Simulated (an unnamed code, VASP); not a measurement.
# One calculation of HfMoC2, two programs

```
CELL_PARAMETERS angstrom
3.26700 -0.04009 0.05179
-0.04009 3.25460 -0.01129
0.07279 -0.01586 4.50440
ATOMIC_POSITIONS crystal
Hf 0.01873 0.98019 0.98963
Mo 0.52138 0.49563 0.50226
C 0.99466 0.01836 0.46970
C 0.47560 0.51983 0.03857
```

The cell comes from a database or a generator and needn't be the stable form of this composition.

Alike in both runs: task single point; functional PBE; k mesh 5 × 5 × 4; occupations fermi-dirac, width 0.1 eV; no spin polarisation.

```csv
,VASP,unnamed code
version,VASP 6.6.1,unnamed code
potentials or method,"VASP PAW PBE potentials, release 64 (Hf_pv, Mo_sv, C)","plane waves, PAW"
plane-wave cutoff (eV),520,540
valence electrons in the cell,32,48
```

The unnamed code gave:

* pressure (GPa): -8.1
* largest component of the traceless stress (GPa): 7.70
* rms of the force components (eV/Å): 1.033

**Question.** Estimate VASP's values.

**Answer.** Pressure (GPa): -8.3; largest component of the traceless stress (GPa): 7.80; rms of the force components (eV/Å): 1.033.

Atom by atom the forces differ by 0.005 eV/Å (rms over components). The functional is the same, so the differences come from potentials, cutoffs and numerics. The two sets of potentials don't hold the same shells in valence. The unnamed code warned: «stress_scf_threshold_loose».

Caveats: the k mesh is coarse (spacing up to 0.39 Å⁻¹), so the values aren't converged; forces of over 1 eV/Å show positions far from the minimum, so gaps and moduli don't describe the material at rest. The runs have no spin-orbit coupling, so splittings on Hf are missing.
